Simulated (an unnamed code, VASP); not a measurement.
# SnS2 (Berndtite-2T) in two plane-wave programs

Aim: how closely do two programs agree when they are given the same cell, functional and k mesh?

Method: plane waves, with VASP 6.6.1 beside it; relaxation of cell and atoms at PBE with D3(BJ), in the unnamed code.

The database entry behind the starting cell differs from later determinations by our own check (c about 0.5 % short), so it need not match the best structure at ambient conditions.

## 1. Starting point

It takes space group P-3m1 (No. 164, trigonal). The conventional cell has a = 3.639 Å, b = 3.639 Å, c = 5.868 Å, α = 90.00°, β = 90.00°, γ = 120.00°. Sn has 6 S at 2.56 Å nearest. Nearest to S lie 3 Sn at 2.56 Å. Farther neighbours and most contacts between anions are not listed.

Coordinates:

```cif
data_structure
_symmetry_space_group_name_H-M 'P 1'
_symmetry_Int_Tables_number 1
_cell_length_a 3.6390
_cell_length_b 3.6390
_cell_length_c 5.8680
_cell_angle_alpha 90.000
_cell_angle_beta 90.000
_cell_angle_gamma 120.000
_cell_volume 67.30
loop_
_atom_site_label
_atom_site_type_symbol
_atom_site_fract_x
_atom_site_fract_y
_atom_site_fract_z
_atom_site_occupancy
Sn1 Sn 0.00000 0.00000 0.00000 1
S2 S 0.33333 0.66667 0.25000 1
S3 S 0.66667 0.33333 0.75000 1
```

## 2. VASP: relaxation of cell and atoms, PBE with D3(BJ)

The relaxed volume is the usual yardstick between codes: its relative difference is about their pressure difference at one cell divided by the bulk modulus.

Lines of VASP's logs that name or quote its potential files are left out.

File INCAR:

```
SYSTEM = SnS2
PREC = Accurate
ENCUT = 400
EDIFF = 1E-06
NELM = 100
ISMEAR = 0
SIGMA = 0.05
LREAL = .FALSE.
ALGO = Normal
GGA = PE
IVDW = 12
NBANDS = 19
LORBIT = 11
LWAVE = .FALSE.
LCHARG = .FALSE.
KPAR = 2
IBRION = 2
NSW = 60
ISIF = 3
EDIFFG = -0.01
```

File POSCAR:

```
SnS2
1.0
    3.6390000000      0.0000000000      0.0000000000
   -1.8195000000      3.1514664444      0.0000000000
    0.0000000000      0.0000000000      5.8680000000
Sn S
1 2
Direct
    0.0000000000      0.0000000000      0.0000000000
    0.3333333333      0.6666666667      0.2500000000
    0.6666666667      0.3333333333      0.7500000000
```

File KPOINTS:

```
Automatic mesh
0
Gamma
8 8 5
0 0 0
```

Potentials, in the order of the species: Sn_d and S (PBE family, release 64).

On the command line:

```console
> mpirun -np 2 vasp_std
```

Numbers of over 12 decimals in the logs are rounded to 6 here.

The log of the run:

```text
[banner, memory and clock lines left out]
running    2 mpi-ranks, on    1 nodes
 distrk:  each k-point on    1 cores,    2 groups
 distr:  one band on    1 cores,    1 groups

 POSCAR found type information on POSCAR SnS
 POSCAR found :  2 types and       3 ions
 LDA part: xc-table for (Slater+PW92), standard interpolation
 POSCAR, INCAR and KPOINTS ok, starting setup
 FFT: planning ... GRIDC
 FFT: planning ... GRID_SOFT
 FFT: planning ... GRID
 WAVECAR not read
 entering main loop
       N       E                     dE             d eps       ncg     rms          rms(c)
DAV:   1     0.187581910610E+03    0.18758E+03   -0.10876E+04  1543   0.140E+03
DAV:   2     0.685273356297E+01   -0.18073E+03   -0.17456E+03  1640   0.347E+02
DAV:   3    -0.129844116719E+02   -0.19837E+02   -0.19334E+02  1903   0.110E+02
DAV:   4    -0.136280486599E+02   -0.64364E+00   -0.64268E+00  1874   0.209E+01
DAV:   5    -0.136457675479E+02   -0.17719E-01   -0.17717E-01  2167   0.346E+00    0.892E+00
DAV:   6    -0.131631698470E+02    0.48260E+00   -0.99339E-01  2332   0.112E+01    0.640E+00
DAV:   7    -0.131355625985E+02    0.27607E-01   -0.30814E-01  1886   0.361E+00    0.201E+00
DAV:   8    -0.131344397814E+02    0.11228E-02   -0.28719E-02  2052   0.173E+00    0.654E-01
DAV:   9    -0.131348138802E+02   -0.37410E-03   -0.27922E-03  1779   0.403E-01    0.165E-01
DAV:  10    -0.131348104783E+02    0.34020E-05   -0.36652E-04  2009   0.139E-01    0.680E-02
DAV:  11    -0.131348624771E+02   -0.51999E-04   -0.71119E-05  1670   0.523E-02    0.178E-02
DAV:  12    -0.131348640669E+02   -0.15898E-05   -0.34376E-06  2014   0.135E-02    0.159E-02
DAV:  13    -0.131348659190E+02   -0.18521E-05   -0.35682E-06  1638   0.137E-02    0.518E-03
DAV:  14    -0.131348659303E+02   -0.11301E-07   -0.82214E-08  1081   0.216E-03
   1 F= -.14124698E+02 E0= -.14124698E+02  d E =-.141247E+02
[...]
2 F= -.14125806E+02 E0= -.14125806E+02  d E =-.110815E-02
[...]
3 F= -.14132484E+02 E0= -.14132484E+02  d E =-.778618E-02
[...]
4 F= -.14132777E+02 E0= -.14132777E+02  d E =-.293214E-03
[...]
5 F= -.14133177E+02 E0= -.14133177E+02  d E =-.692744E-03
[...]
6 F= -.14133447E+02 E0= -.14133447E+02  d E =-.270085E-03
[...]
7 F= -.14133833E+02 E0= -.14133833E+02  d E =-.656251E-03
 curvature:  -2.39 expect dE=-0.238E-03 dE for cont linesearch -0.185E-03
 ZBRENT: increasing intervall
 opt :   4.9468  next Energy=   -14.134264 (dE=-0.109E-02)
 bond charge predicted
       N       E                     dE             d eps       ncg     rms          rms(c)
DAV:   1    -0.131542830170E+02   -0.21813E-03   -0.43805E-01  1898   0.655E+00    0.524E-01
DAV:   2    -0.131496226472E+02    0.46604E-02   -0.26388E-02  1943   0.190E+00    0.273E-01
DAV:   3    -0.131479285656E+02    0.16941E-02   -0.32397E-03  2005   0.786E-01    0.118E-01
DAV:   4    -0.131477413203E+02    0.18725E-03   -0.60290E-04  2251   0.263E-01    0.490E-02
DAV:   5    -0.131477320664E+02    0.92538E-05   -0.42356E-05  2307   0.594E-02    0.202E-02
DAV:   6    -0.131477329830E+02   -0.91660E-06   -0.47697E-06  1858   0.236E-02
   8 F= -.14134137E+02 E0= -.14134137E+02  d E =-.960495E-03
 curvature:  -5.56 expect dE=-0.155E-03 dE for cont linesearch -0.520E-06
 trial: gam= 0.25260 g(F)=  0.103E-05 g(S)=  0.269E-04 ort =-0.805E-05 (trialstep = 0.160E+01)
 search vector abs. value=  0.681E-04
 reached required accuracy - stopping structural energy minimisation
```

Parts of OUTCAR (step 2):

```text
ion  position               nearest neighbor table
   1  0.000  0.000  0.000-   2 2.56   3 2.56   3 2.56   2 2.56   3 2.56   2 2.56
   2  0.333  0.667  0.250-   1 2.56   1 2.56   1 2.56
   3  0.667  0.333  0.750-   1 2.56   1 2.56   1 2.56

  LATTYP: Found a hexagonal cell.
 ALAT       =     3.6390000000
 C/A-ratio  =     1.6125309151

 Subroutine GETGRP returns: Found 12 space group operations
 (whereof 12 operations were pure point group operations)

The static configuration has the point symmetry D_3d.

 Found     40 irreducible k-points:

   k-points           NKPTS =     40   k-points in BZ     NKDIM =     40   number of bands    NBANDS=     19

   dimension x,y,z NGX =    24 NGY =   24 NGZ =   40
   dimension x,y,z NGXF=    48 NGYF=   48 NGZF=   80

   ENCUT  =  400.0 eV  29.40 Ry    5.42 a.u.   5.93  5.93  9.57*2*pi/ulx,y,z

   NELECT =      26.0000    total number of electrons

 k-points in reciprocal lattice and weights: Automatic mesh
   0.00000000  0.00000000  0.00000000       0.003
   0.12500000  0.00000000  0.00000000       0.019
   0.25000000  0.00000000  0.00000000       0.019
   0.37500000  0.00000000  0.00000000       0.019
   0.50000000  0.00000000  0.00000000       0.009
   0.12500000  0.12500000  0.00000000       0.019
   0.25000000  0.12500000  0.00000000       0.038
   0.37500000  0.12500000  0.00000000       0.038
   0.25000000  0.25000000  0.00000000       0.019
[...]
0.25000000  0.25000000  0.40000000       0.038
   0.37500000  0.25000000  0.40000000       0.038

 Edisp (eV)   -0.97977

 average (electrostatic) potential at core
       1-101.7505       2 -85.7097       3 -85.7097

 E-fermi :   5.1121

 k-point     1 :       0.0000    0.0000    0.0000
  band No.  band energies     occupation
    ...
      9       4.1323      2.00000
     10       4.1323      2.00000
     11       4.3696      2.00000
     12       4.3696      2.00000
     13       4.8528      2.00000
     14       6.5954      0.00000
     15       8.3892      0.00000
     16      10.1828      0.00000
     17      10.1828      0.00000
     18      13.8174      0.00000
    ...

 k-point     2 :       0.1250    0.0000    0.0000
  band No.  band energies     occupation
    ...
      9       2.8358      2.00000
     10       3.5966      2.00000
     11       3.7628      2.00000
     12       4.6027      2.00000
     13       4.8423      2.00000
     14       7.3898      0.00000
     15       9.0760      0.00000
     16       9.9285      0.00000
     17      10.4672      0.00000
     18      13.1247      0.00000
    ...

 k-point     3 :       0.2500    0.0000    0.0000
  band No.  band energies     occupation
    ...
      9       1.3389      2.00000
     10       2.6010      2.00000
     11       2.9138      2.00000
     12       4.6223      2.00000
     13       4.6255      2.00000
     14       7.3267      0.00000
     15       9.4113      0.00000
     16      10.8445      0.00000
     17      11.0018      0.00000
     18      11.9171      0.00000
    ...

 Edisp (eV)   -0.98640

  Total       0.02630     0.02630    -0.01701     0.00000    -0.00000     0.00000
  in kB       0.62347     0.62347    -0.40337     0.00000    -0.00000     0.00000
  external pressure =        0.28 kB  Pullay stress =        0.00 kB

  energy-cutoff  :      400.00
  volume of cell :       67.58
      direct lattice vectors                 reciprocal lattice vectors
     3.665685852 -0.000000000 -0.000000000     0.272800245  0.157501295 -0.000000000
    -1.832842926  3.174577070  0.000000000     0.000000000  0.315002590 -0.000000000
     0.000000000  0.000000000  5.807065940     0.000000000 -0.000000000  0.172204003

 POSITION                                       TOTAL-FORCE (eV/Angst)
 -----------------------------------------------------------------------------------
     -1.83284      3.17458      0.00000         0.000000     -0.000000      0.000000
     -0.00000      2.11638      1.47917         0.000000     -0.000000     -0.003267
      1.83284      1.05819      4.32789        -0.000000      0.000000      0.003267
 -----------------------------------------------------------------------------------
    total drift:                               -0.000000      0.000000     -0.000000

  FREE ENERGIE OF THE ION-ELECTRON SYSTEM (eV)
  ---------------------------------------------------
  free  energy   TOTEN  =       -14.1341374447 eV

  energy  without entropy=      -14.1341374447  energy(sigma->0) =      -14.13413744

 reached required accuracy - stopping structural energy minimisation

 total charge
# of ion       s       p       d       tot
------------------------------------------
    1        1.023   1.031  10.139  12.193
    2        1.367   2.332   0.000   3.699
    3        1.367   2.332   0.000   3.699
--------------------------------------------------
tot          3.757   5.695  10.139  19.590

[... 3 further parts left out ...]
```

CONTCAR:

```
SnS2
   1.00000000000000
     3.6656858516091884   -0.0000000000000000   -0.0000000000000000
    -1.8328429258045942    3.1745770698158040    0.0000000000000001
     0.0000000000000000    0.0000000000000002    5.8070659401414249
  Sn              S
     1     2
Direct
     0.0000000000000000    1.0000000000000000    0.0000000000000000
     0.3333333332999970    0.6666666667000030    0.2547193893517529
     0.6666666667000030    0.3333333332999970    0.7452806106482471
```

The run keeps the 12 symmetry operations of its start, so it cannot find a distortion of lower symmetry.

## 3. The unnamed code: relaxation of cell and atoms, PBE with D3(BJ)

The unnamed code runs on its default PAW (the set named soft_2) files.

The same cell, functional, mesh and smearing now go to the unnamed code, which takes its cutoff from its data sets.

File input.yaml:

```yaml
crystal:
  lattice:
    - [3.639, 0.0, 0.0]
    - [-1.8195, 3.1514664444, 0.0]
    - [0.0, 0.0, 5.868]
  atoms:
    - { symbol: Sn, position: [0.0, 0.0, 0.0] }
    - { symbol: S, position: [0.3333333333, 0.6666666667, 0.25] }
    - { symbol: S, position: [0.6666666667, 0.3333333333, 0.75] }
hamiltonian:
  xc: pbe
  pseudopotentials: { kind: paw }
  dispersion: d3bj
kpoints:
  mp_grid: { grid: [8, 8, 5] }
scf:
  occupations: { method: gaussian, width: 0.05 }
relax:
  f_tol: 0.01
  max_steps: 60
  cell: { stress_tol: 0.05 }
output:
  forces: true
  stress: true
  write_density: true
  write_potential: true
  elf: true
  volumetric_format: npy
```

On the command line:

```console
> dft run input.yaml --threads 4 --pin off --max-ram 9216MiB --backend cpu --events-out ev --progress --plain --runs-dir out
```

The log of the run:

```text
Engine: dft, aarch64-unknown-linux-gnu
Pseudopotentials: kind: paw
Pseudopotential: Sn, paw, valence charge 14, recommended cutoff 420 eV (normal), Sn.paw
Pseudopotential: S, paw, valence charge 6, recommended cutoff 420 eV (normal), S.paw
Functional definition: PBE
  parameter kappa = 0.804
  parameter beta = 0.066725
  exchange = pbe_x(kappa = kappa, mu = beta*pi^2/3)
  correlation = pbe_c(beta = beta)
Crystal: 3 atoms, lattice volume = 67.295 Å³
Basis set: ecut = 420 eV, 1315 PW (Γ), exchange–correlation on 50×50×80 points (8 copies of the dense FFT grid, shifted against one another)
Bands: 17, of which v1, the nominal top of the filled ones, is band 13 counted from 1 (12 counted from 0)
Symmetry: 12 space group operations
Space group: P-3m1 (ITA 164), of the structure as read, at distance tolerance 4.1e-5 Å
k-points: 40 of 320
Non-local potential: Sn, projectors of the file, l = 0: 2, l = 1: 2, l = 2: 2, l = 3: 2
Non-local potential: S, projectors of the file, l = 0: 2, l = 1: 2, l = 2: 2
PAW form: soft (Blöchl's): semilocal exchange-correlation on the pseudo side does not see the compensation charge
PAW one-centre angular grid: Sn, 590 points (default); XC on 64 Gauss nodes
PAW one-centre angular grid: S, 110 points (default); XC on 64 Gauss nodes
Initial density: superposition of atomic densities (neutral atoms: chi_scale 0, normalization atom), corrected by the library's trained network
Initial wavefunctions: pseudopotential atomic-orbital guess
Functional: x = pbe(κ = 0.804, μ = 0.219515), c = pbe(β = 0.066725)
SCF iter   1: F=—  HF=-7830.389663 eV  |F-HF|=—  |Δ(HF+E_count)|=         —  Δρ=1.14e-3  dr2=7.60e-4  ethr=1.77e-3  ⟨swp⟩=6.2  Hψ=4008  notcnv=0
preconditioner: auto → Resta (q_TF=auto, 2.328 Å⁻¹)  ε∞=3.0  [insulator: Δε(μ)=1.462 eV  Ē_g=16.139 eV  σ=0.050 eV  W_gap=1.00  n_scr=22 (ndim 8)  ℏωp=23.1 eV  f_vac=0.022  D(μ)=0.00/eV (n_scr^D=0)  ε∞_Penn≈3.0]
SCF iter   2: F=—  HF=-7830.388851 eV  |F-HF|=—  |Δ(HF+E_count)|=   8.12e-4  Δρ=6.11e-4  dr2=2.61e-4  ethr=2.92e-6  ⟨swp⟩=2.0  Hψ=1522  notcnv=0
SCF iter   3: F=—  HF=-7830.389021 eV  |F-HF|=—  |Δ(HF+E_count)|=   1.71e-4  Δρ=3.73e-4  dr2=6.28e-5  ethr=1.00e-6  ⟨swp⟩=2.0  Hψ=1200  notcnv=0
SCF iter   4: F=—  HF=-7830.389074 eV  |F-HF|=—  |Δ(HF+E_count)|=   5.28e-5  Δρ=1.51e-4  dr2=1.08e-5  ethr=2.41e-7  ⟨swp⟩=2.0  Hψ=949  notcnv=0
SCF iter   5: F=—  HF=-7830.389073 eV  |F-HF|=—  |Δ(HF+E_count)|=   1.49e-6  Δρ=5.94e-5  dr2=3.52e-6  ethr=4.14e-8  ⟨swp⟩=2.0  Hψ=1200  notcnv=0
SCF iter   6: F=—  HF=-7830.389072 eV  |F-HF|=—  |Δ(HF+E_count)|=   1.10e-6  Δρ=2.46e-5  dr2=4.54e-7  ethr=1.35e-8  ⟨swp⟩=2.8  Hψ=1134  notcnv=0
SCF iter   7: F=-7830.389072 eV  HF=-7830.389072 eV  |F-HF|=1.86e-8  |Δ(HF+E_count)|=   1.56e-7  Δρ=5.55e-6  dr2=2.19e-8  ethr=3.85e-10  ⟨swp⟩=6.9  Hψ=4531  notcnv=0
SCF 1 converged in 7 iterations: F = -7830.389072 eV  dr2 = 2.19e-8
  greatest PAW one-centre occupation: 0.993 electrons in one spin orbital (limit 2), on the Sn atom at site 0 (counted from 0), in its partial waves of l = 2
relax step   1: F+E_penalty+E_count = -7830.38907151 eV  Δ(F+E_penalty+E_count) = +0.000e0 eV  max|allowed force component| = 2.602e-1 eV/Å  Δτ_max = 0.0000 Å  P = +1.814 GPa  Ω = 67.295 Å³  (7 SCF iters, dr2 threshold 1.00e-7 eV, accepted)
[...]
relax step   2: F+E_penalty+E_count = -7830.39511073 eV  Δ(F+E_penalty+E_count) = -6.039e-3 eV  max|allowed force component| = 2.082e-1 eV/Å  Δτ_max = 0.0413 Å  P = -0.802 GPa  Ω = 67.903 Å³  energy of the carried Pulay correction = -1.705e-4 eV  (5 SCF iters, dr2 threshold 3.00e-7 eV, accepted)
[...]
relax step   3: F+E_penalty+E_count = -7830.39844374 eV  Δ(F+E_penalty+E_count) = -3.333e-3 eV  max|allowed force component| = 1.941e-2 eV/Å  Δτ_max = 0.0240 Å  P = -0.266 GPa  Ω = 68.299 Å³  energy of the carried Pulay correction = -2.806e-4 eV  (5 SCF iters, dr2 threshold 3.00e-7 eV, accepted)
[...]
relax step   4: F+E_penalty+E_count = -7830.39921524 eV  Δ(F+E_penalty+E_count) = -7.715e-4 eV  max|allowed force component| = 2.285e-3 eV/Å  Δτ_max = 0.0090 Å  P = +0.026 GPa  Ω = 67.715 Å³  energy of the carried Pulay correction = -1.178e-4 eV  (4 SCF iters, dr2 threshold 3.00e-7 eV, accepted)
[...]
relax step   5: F+E_penalty+E_count = -7830.39931422 eV  Δ(F+E_penalty+E_count) = -9.898e-5 eV  max|allowed force component| = 2.259e-3 eV/Å  Δτ_max = 0.0000 Å  P = +0.024 GPa  Ω = 67.715 Å³  stress off target by 3.37e-2 GPa  SCF on the basis re-selected at this cell (its energy is not comparable with the rows above)  (6 SCF iters)
basis re-selected at this cell: Δ(F+E_penalty+E_count) = -9.898e-5 eV, ΔP = -0.002 GPa vs the last step (what re-selecting the basis moved, of the pressure what is left beyond the Pulay correction that the steps carried, after the strain that the cell walked since its last selection, with what the two solves' SCF thresholds leave and, on support functions, any second-order correction that the steps lacked; it is no m [...]
SCF converged after 6 iterations
Free energy (F): -7830.399314 eV
Harris-Foulkes:  -7830.399314 eV  (|F-HF|=2.73e-12)
Internal energy: -7830.399314 eV  (E = F + TS)
E sigma→0 (E₀):  -7830.399314 eV
Fermi energy:    7.334330 eV
--- Per-component energies (eV) ---
  E_band       = -117.123269
  E_kinetic    = 400.595364
  E_local      = -1543.213219  (includes V_loc(G=0)·N_el)
  E_nonlocal   = 27.024761
  E_hartree    = 821.090440
  E_xc         = -574.781241
  E_vxc        = -268.851769  (∫ρ·V_xc dr)
  E_paw        = -5343.185188  (= ΣΔE_a)
  E_vpaw       = -374.859224  (= ΣTr[D̂ρ^β])
  E_aug_tail   = 0.000003  (compensation charges beyond the density's cutoff)
  E_ewald      = -1616.945743
  E_disp       = -0.984492  (pairwise vdW)
  E_smearing   = -0.000000  (= −TS)
  E_closure    = 0.000000  (closes the sum)
  Σ components = -7830.399314   (vs F -7830.399314, Δ=0.00e0)
--- Forces (eV/Å), atoms counted from 1 ---
  atom   1  Sn     0.00000000    -0.00000000     0.00000000
  atom   2  S     -0.00000000     0.00000000     0.00225931
  atom   3  S      0.00000000    -0.00000000    -0.00225931
  max |Σ_I F_I| component: 1.85e-17 eV/Å
--- Stress (GPa, compression-positive) ---
        0.033730      -0.000000       0.000000
       -0.000000       0.033730      -0.000000
        0.000000      -0.000000       0.003666
  P = ⅓ Tr σ = 0.0237 GPa (0.237 kbar)
--- Band table (eV; the first three rows and the last of 40) ---
  k-point 0: bands = [... 9 lower, 5.9352, 6.1740, 6.1740, 6.6739, 8.3805, 10.1807, 11.9704, 11.9704]
  k-point 1: bands = [... 9 lower, 5.8868, 5.8991, 6.2429, 6.2429, 8.9427, 10.2123, 11.8614, 11.8614]
  k-point 2: bands = [... 9 lower, 5.8351, 5.8351, 6.3285, 6.3285, 9.5297, 10.2526, 11.6968, 11.6968]
  k-point 39: bands = [... 9 lower, 2.7135, 3.4249, 6.0249, 6.2783, 9.3290, 11.9368, 12.1757, 13.4603]
--- Relaxed structure (4 steps of the walk, 4 accepted, 1 SCFs on fresh bases) ---
  F+E_penalty+E_count = -7830.39931422 eV   max|allowed force component| = 2.259e-3 eV/Å   (the final SCF, on the basis selected at the relaxed cell)
  cell:  # Å, volume = 67.7147 Å³
    - [3.668794, 0, -5.003054900501301e-19]
    - [-1.834397, 3.177269, 2.5015274502506823e-19]
    - [-8.0675806968972805e-19, 0, 5.809056]
  atoms:
    - { symbol: Sn, position: [0, 0, -4.927071904046826e-19] }
    - { symbol: S, position: [0.333333, 0.666667, 0.254473] }
    - { symbol: S, position: [0.666667, 0.333333, 0.745527] }
```

Run time: 2.8 s. Hardware: 4 threads of Arm Neoverse V2, shared host; peak memory 0.34 GiB.

## 4. Comparison

Known differences besides the PAW data sets themselves: both relaxations stop at a tolerance, which leaves soft axes loose, and VASP keeps its plane-wave basis; the cutoff is 420 eV in the unnamed code and 400 eV in VASP; VASP leaves aspherical gradient terms in its spheres out (LASPH is not set), the unnamed code keeps them; the unnamed code adds a Pulay correction to the stress that steers its cell, VASP none. Total energies have different zeros and are not compared.

The two programs side by side:

```tsv
quantity	unnamed code	VASP	difference
volume (Å³)	67.71	67.58	+0.20 %
edge a after relaxation, in the typed setting (Å)	3.669	3.666	+0.08 %
edge c after relaxation, in the typed setting (Å)	5.809	5.807	+0.03 %
```

The walks stopped with 0.02 GPa left in the unnamed code and 0.03 GPa in VASP; each walk ends within a tolerance, so the volume difference is uncertain by about these residues over the bulk modulus, most in soft cells.

## 5. Summary of results

* difference in volume (relaxation of cell and atoms, PBE with D3(BJ)): 0.20 %

The difference in volume is 0.20 % (relaxation of cell and atoms, PBE with D3(BJ)), within the 1.2 % picked in this series as the mark of a large difference, as far as the stopping tolerances let one tell. Differences of this kind measure data sets and numerical settings, not the functional's error against experiment.

[Lines on the potential files, build, host, timing and source positions are cut from VASP's logs without a mark.]

[Logs are printed without paths, hosts, clocks, repeated set-up lines and the standing remarks that a program may print on its own settings, such as how far it seeks lower states.]

[Hosts, paths, dates, database ids (printed as entryN), source tags and the programs' standing remarks are cut or masked in the printed files.]
